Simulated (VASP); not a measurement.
# TaTi3 (Cmmm) in VASP: reference runs

Reference runs on TaTi3: the cell as given.

Program: VASP 6.6.1. These are calculated values, not measurements. Logs are shortened: lines on timing, memory, paths and dates and some standing lists are left out, and cuts for length are marked.

## (1) The crystal as given

Symmetry: Cmmm, No. 65, orthorhombic system. The conventional cell has a = 3.064 Å, b = 4.293 Å, c = 8.644 Å, α = 90.00°, β = 90.00°, γ = 90.00°. Ti (site symmetry mm2) is surrounded by 2 Ta at 2.59 Å and 6 Ti at 2.64 to 2.71 Å. Around Ti (site symmetry mmm) lie 8 Ti at 2.64 to 2.71 Å. Around Ta (site symmetry mmm) lie 4 Ti at 2.59 Å and 4 Ta at 2.64 Å.

The cell was built by a generator and needn't be a form met in nature.

## (2) Single point, PBE

The input, INCAR:

```
SYSTEM = TaTi3
PREC     = Accurate       ! precision mode
ENCUT    = 520            ! plane-wave cutoff, eV
EDIFF    = 1E-7           ! SCF threshold, eV
ISMEAR   = -1             ! smearing method
SIGMA    = 0.05           ! smearing width, eV
LREAL    = .FALSE.        ! projectors in reciprocal space
LASPH    = .TRUE.         ! aspherical terms in the spheres
NELM     = 60             ! most SCF steps
ALGO     = Normal         ! electronic algorithm
ISIF     = 2              ! what is computed and relaxed
LWAVE    = .FALSE.        ! write WAVECAR
LCHARG   = .FALSE.        ! write CHGCAR
GGA      = PE             ! functional
NBANDS   = 32             ! bands
```

The input, KPOINTS:

```
Automatic mesh
0
G
  11 11 3
  0 0 0
```

The input, POSCAR:

```
TaTi3
1.0
    1.5321369100     -2.1466684900      0.0000000000
    1.5321369100      2.1466684900      0.0000000000
    0.0000000000      0.0000000000      8.6442080400
Ti Ta
3 1
Direct
    0.5000000000      0.5000000000      0.7590400600
    0.0000000000      0.0000000000      0.5000000000
    0.5000000000      0.5000000000      0.2409599400
    0.0000000000      0.0000000000      0.0000000000
```

Potentials or basis: VASP PAW PBE potentials, release 64 (Ti_sv, Ta_pv).

The run is started by

```console
> cat potpaw_PBE.64/Ti_sv/POTCAR potpaw_PBE.64/Ta_pv/POTCAR > POTCAR
> mpirun -np 1 vasp_std > vasp.out
```

OUTCAR:

```text
SYSTEM = TaTi3
   PREC = Accurate
   ENCUT = 520
   EDIFF = 1E-7
   ISMEAR = -1
   LREAL = .FALSE.
   LASPH = .TRUE.
   NELM = 60
   ISIF = 2
   GGA = PE

 ion  position               nearest neighbor table
   1  0.500  0.500  0.759-   4 2.59   4 2.59   2 2.71   2 2.71   4 2.99   4 2.99
   2  0.000  0.000  0.500-   1 2.71   3 2.71   1 2.71   3 2.71
   3  0.500  0.500  0.241-   4 2.59   4 2.59   2 2.71   2 2.71   4 2.99   4 2.99
   4  0.000  0.000  0.000-   1 2.59   3 2.59   1 2.59   3 2.59   1 2.99   3 2.99   1 2.99   3 2.99

  LATTYP: Found a base centered orthorhombic cell.
 ALAT       =     3.0642738200
 B/A-ratio  =     1.4010944296
 C/A-ratio  =     2.8209646225

  Lattice vectors:

 A1 = (   1.5321369100,  -2.1466684900,   0.0000000000)
 A2 = (   1.5321369100,   2.1466684900,   0.0000000000)
 A3 = (   0.0000000000,   0.0000000000,   8.6442080400)

Analysis of symmetry for initial positions (statically):
=====================================================================
 Subroutine PRICEL returns:
 Original cell was already a primitive cell.

 Routine SETGRP: Setting up the symmetry group for a
 base centered orthorhombic supercell.

 Subroutine GETGRP returns: Found  8 space group operations
 (whereof  8 operations were pure point group operations)
 out of a pool of  8 trial point group operations.

The static configuration has the point symmetry D_2h.

Analysis of symmetry for dynamics (positions and initial velocities):
=====================================================================
 Subroutine PRICEL returns:
 Original cell was already a primitive cell.

 Routine SETGRP: Setting up the symmetry group for a
 base centered orthorhombic supercell.

 Subroutine GETGRP returns: Found  8 space group operations
 (whereof  8 operations were pure point group operations)
 out of a pool of  8 trial point group operations.

The dynamic configuration has the point symmetry D_2h.

 Subroutine INISYM returns: Found  8 space group operations
 (whereof  8 operations are pure point group operations),
 and found     1 'primitive' translations

----------------------------------------------------------------------------------------

                                     Primitive cell

  volume of cell :      56.8614

  direct lattice vectors                    reciprocal lattice vectors
     1.532136910 -2.146668490  0.000000000     0.326341593 -0.232919057  0.000000000
     1.532136910  2.146668490  0.000000000     0.326341593  0.232919057  0.000000000
     0.000000000  0.000000000  8.644208040     0.000000000  0.000000000  0.115684398

  length of vectors
     2.637352672  2.637352672  8.644208040     0.400936557  0.400936557  0.115684398

  position of ions in fractional coordinates (direct lattice)
     0.500000000  0.500000000  0.759040060
     0.000000000  0.000000000  0.500000000
     0.500000000  0.500000000  0.240959940
     0.000000000  0.000000000  0.000000000

  ion indices of the primitive-cell ions
   primitive index   ion index
                 1           1
                 2           2
                 3           3
                 4           4

----------------------------------------------------------------------------------------

 KPOINTS: Automatic mesh

Automatic generation of k-mesh.
 Grid dimensions read from file:
 generate k-points for:   11   11    3

 Generating k-lattice:

  Cartesian coordinates                     Fractional coordinates (reciprocal lattice)
     0.029667418 -0.021174460  0.000000000     0.090909091  0.000000000  0.000000000
     0.029667418  0.021174460  0.000000000     0.000000000  0.090909091  0.000000000
     0.000000000  0.000000000  0.038561466     0.000000000  0.000000000  0.333333333

  Length of vectors
     0.036448778  0.036448778  0.038561466

  Shift w.r.t. Gamma in fractional coordinates (k-lattice)
     0.000000000  0.000000000  0.000000000

 Subroutine IBZKPT returns following result:
 ===========================================

 Found     72 irreducible k-points:

 Following reciprocal coordinates:
            Coordinates               Weight
  0.000000  0.000000  0.000000      1.000000
  0.090909  0.000000  0.000000      4.000000
  0.181818 -0.000000  0.000000      4.000000
  0.272727 -0.000000  0.000000      4.000000
  0.363636 -0.000000  0.000000      4.000000
  0.454545 -0.000000  0.000000      4.000000
[... 16 lines left out ...]
 -0.272727  0.181818  0.000000      4.000000
 -0.181818  0.181818  0.000000      2.000000
 [... further k-points ...]
   k-points           NKPTS =     72   k-points in BZ     NKDIM =     72   number of bands    NBANDS=     32
   number of dos      NEDOS =    301   number of ions     NIONS =      4
   total plane-waves  NPLWV =  25600
   dimension x,y,z NGX =    20 NGY =   20 NGZ =   64
   dimension x,y,z NGXF=    40 NGYF=   40 NGZF=  128
   ions per type =               3   1
   NGX,Y,Z   is equivalent  to a cutoff of  12.61, 12.61, 12.31 a.u.
   NGXF,Y,Z  is equivalent  to a cutoff of  25.21, 25.21, 24.62 a.u.
 SYSTEM =  TaTi3
   PREC   = accura    normal or accurate (medium, high low for compatibility)
   ISTART =      0    job   : 0-new  1-cont  2-samecut
   ICHARG =      2    charge: 1-file 2-atom 10-const
   ISPIN  =      1    spin polarized calculation?
   LNONCOLLINEAR =      F non collinear calculations
   LSORBIT =      F    spin-orbit coupling
   LASPH  =      T    aspherical Exc in radial PAW
   ENCUT  =  520.0 eV  38.22 Ry    6.18 a.u.   4.90  4.90 16.07*2*pi/ulx,y,z
   NELM   =     60;   NELMIN=  2; NELMDL= -5     # of ELM steps
   EDIFF  = 0.1E-06   stopping-criterion for ELM
   LREAL  =      F    real-space projection
   EDIFFG = 0.1E-05   stopping-criterion for IOM
   NSW    =      0    number of steps for IOM
   IBRION =     -1    ionic relax: 0-MD 1-quasi-New 2-CG
   NFREE  =      0    steps in history (QN), initial steepest desc. (CG)
   ISIF   =      2    stress and relaxation
   ISYM   =      2    0-nonsym 1-usesym 2-fastsym
   POTIM  = 0.5000    time-step for ionic-motion
   TEBEG  =    0.0;   TEEND  =   0.0 temperature during run
   PSTRESS=    0.0 pullay stress
   NELECT =      47.0000    total number of electrons
   NUPDOWN=      -1.0000    fix difference up-down
   EMIN   =  10.00;   EMAX   =-10.00  energy-range for DOS
   EFERMI =   0.00;   METHOD = LEGACY
   ISMEAR =    -1;   SIGMA  =   0.05  broadening in eV -4-tet -1-fermi 0-gaus
   EFERMI_NEDOS =   21; number of points for ismear=-14 and -15
   IALGO  =     38    algorithm
   IMIX   =      4    mixing-type and parameters
     AMIX     =   0.40;   BMIX     =  1.00
     AMIX_MAG =   1.60;   BMIX_MAG =  1.00
  volume/ion in A,a.u.               =      14.22        95.93
  Fermi-wavevector in a.u.,A,eV,Ry     =   1.536390  2.903356 32.116482  2.360495
  Thomas-Fermi vector in A             =   2.643046
   LORBIT       =      0    0 simple, 1 ext, 2 COOP (PROOUT), +10 PAW based schemes
   GGA     = PE    functional components
   LHFCALC =     F    Hartree Fock is set to
   AEXX    =    0.0000 exact exchange contribution
   IVDW    =     0    specifies the selected vdW correction
   LEPSILON=     F    determine dielectric tensor
   LRPA    =     F    only Hartree local field effects (RPA)
 non-spin polarized calculation
  energy-cutoff  :      520.00
  volume of cell :       56.86
 maximum number of plane-waves:      1558
   NGX =  9   NGY =  9   NGZ = 33

 number of electron      46.9999989 magnetization

 Free energy of the ion-electron system (eV)
  ---------------------------------------------------
  ext. energy  EPLUGINS =         0.00000000
  ---------------------------------------------------
  free energy    TOTEN  =       -33.50479761 eV

  energy without entropy =      -33.45089260  energy(sigma->0) =      -33.47784510

 E-fermi :   9.6619     XC(G=0): -12.8221

 val. band max:        9.6563928212   @ k =   0.4545   0.2727   0.3333
 cond. band min:       9.6723881194   @ k =   0.2727   0.0909   0.3333
 fundamental gap:      0.0159952982
 Fermi energy:         9.6618728353

 k-point     1 :       0.0000    0.0000    0.0000
  band No.  band energies     occupation
      1     -46.5057      2.00000
      2     -46.3640      2.00000
      3     -46.3195      2.00000
      4     -24.1437      2.00000
      5     -22.9889      2.00000
      6     -22.9187      2.00000
[... 24 lines left out ...]
     31      12.8344      0.00000
     32      12.9240      0.00000

 k-point     2 :       0.0909    0.0000    0.0000
  band No.  band energies     occupation
      1     -46.4918      2.00000
      2     -46.3523      2.00000
      3     -46.3106      2.00000
      4     -24.1131      2.00000
      5     -23.1242      2.00000
      6     -22.9237      2.00000
[... 24 lines left out ...]
     31      12.8854      0.00000
     32      12.9133      0.00000

 k-point     3 :       0.1818   -0.0000    0.0000
  band No.  band energies     occupation
      1     -46.4539      2.00000
      2     -46.3206      2.00000
      3     -46.2869      2.00000
      4     -24.0333      2.00000
      5     -23.4852      2.00000
      6     -22.9424      2.00000
[... 24 lines left out ...]
     31      12.6173      0.00000
     32      13.0351      0.00000

 k-point     4 :       0.2727   -0.0000    0.0000
  band No.  band energies     occupation
      1     -46.4028      2.00000
      2     -46.2788      2.00000
      3     -46.2569      2.00000
      4     -23.9610      2.00000
      5     -23.9422      2.00000
      6     -22.9708      2.00000
[... 654 lines left out ...]
     31      13.3009      0.00000
     32      13.3952      0.00000

 k-point    23 :      -0.2727    0.1818    0.0000
  band No.  band energies     occupation
      1     -46.3877      2.00000
      2     -46.2551      2.00000
      3     -46.2233      2.00000
      4     -23.9080      2.00000
      5     -23.7421      2.00000
      6     -23.2142      2.00000
[... 24 lines left out ...]
     31      12.6444      0.00000
     32      12.8373      0.00000

 k-point    24 :      -0.1818    0.1818    0.0000
  band No.  band energies     occupation
      1     -46.4286      2.00000
      2     -46.2919      2.00000
      3     -46.2545      2.00000
      4     -23.9905      2.00000
      5     -23.2530      2.00000
      6     -23.2486      2.00000
[... 24 lines left out ...]
     31      11.9818      0.00000
     32      12.4115      0.00000

 [... further k-points ...]

------------------------ aborting loop because EDIFF is reached ----------------------------------------

  FORCE on cell =-STRESS in cart. coord.  units (eV):
  Direction    XX          YY          ZZ          XY          YZ          ZX
  --------------------------------------------------------------------------------------
  -------------------------------------------------------------------------------------
  Total       13.9981601     14.7117478     13.7689377      0.0000000      0.0000000      0.0000000
  in kB      394.4244026    414.5310737    387.9656305      0.0000000      0.0000000      0.0000000
  external PRESSURE =     398.9737023 kB  Pullay stress =       0.0000000 kB

 VOLUME and BASIS-vectors are now :
 -----------------------------------------------------------------------------
  energy-cutoff  :      520.00
  volume of cell :       56.86
      direct lattice vectors                 reciprocal lattice vectors
     1.532136910 -2.146668490  0.000000000     0.326341593 -0.232919057  0.000000000
     1.532136910  2.146668490  0.000000000     0.326341593  0.232919057  0.000000000
     0.000000000  0.000000000  8.644208040     0.000000000  0.000000000  0.115684398

 POSITION                                       TOTAL-FORCE (eV/Angst)
 -----------------------------------------------------------------------------------
      1.53214      0.00000      6.56130        -0.000000      0.000000     -1.376075
      0.00000      0.00000      4.32210         0.000000      0.000000      0.000000
      1.53214      0.00000      2.08291         0.000000      0.000000      1.376075
      0.00000      0.00000      0.00000         0.000000      0.000000      0.000000
 -----------------------------------------------------------------------------------
    total drift:                                0.000000     -0.000000      0.000000

  FREE ENERGIE OF THE ION-ELECTRON SYSTEM (eV)
  ---------------------------------------------------
  free  energy   TOTEN  =       -33.5047976064 eV

  energy  without entropy=      -33.4508926036  energy(sigma->0) =      -33.47784510
```

Wall time 82 s (1 thread of AMD EPYC 9R45 (Zen 5), shared host); peak memory 0.22 GiB.

What came out:

| Quantity | Value |
| --- | --- |
| Free energy | -33.5048 eV |
| Pressure | 39.9 GPa |
| Largest force | 1.376 eV/Å |
| Band gap on the k mesh | none (metal or under the smearing width) |

Forces on the atoms (eV/Å):
```
Ti   0.000  0.000 -1.376
Ti   0.000  0.000  0.000
Ti   0.000  0.000  1.376
Ta   0.000  0.000  0.000
```

Levels at points of the mesh, in eV from the Fermi level:
```csv
k point,band 21,band 22,band 23,band 24,band 25,band 26
"(0.00, 0.00, 0.00)",-0.13,0.05,0.22,0.37,0.99,1.00
```

Caveat: the pressure on the cell as given is tens of GPa; forces of over 1 eV/Å show positions far from the minimum, so gaps and moduli don't describe the material at rest.
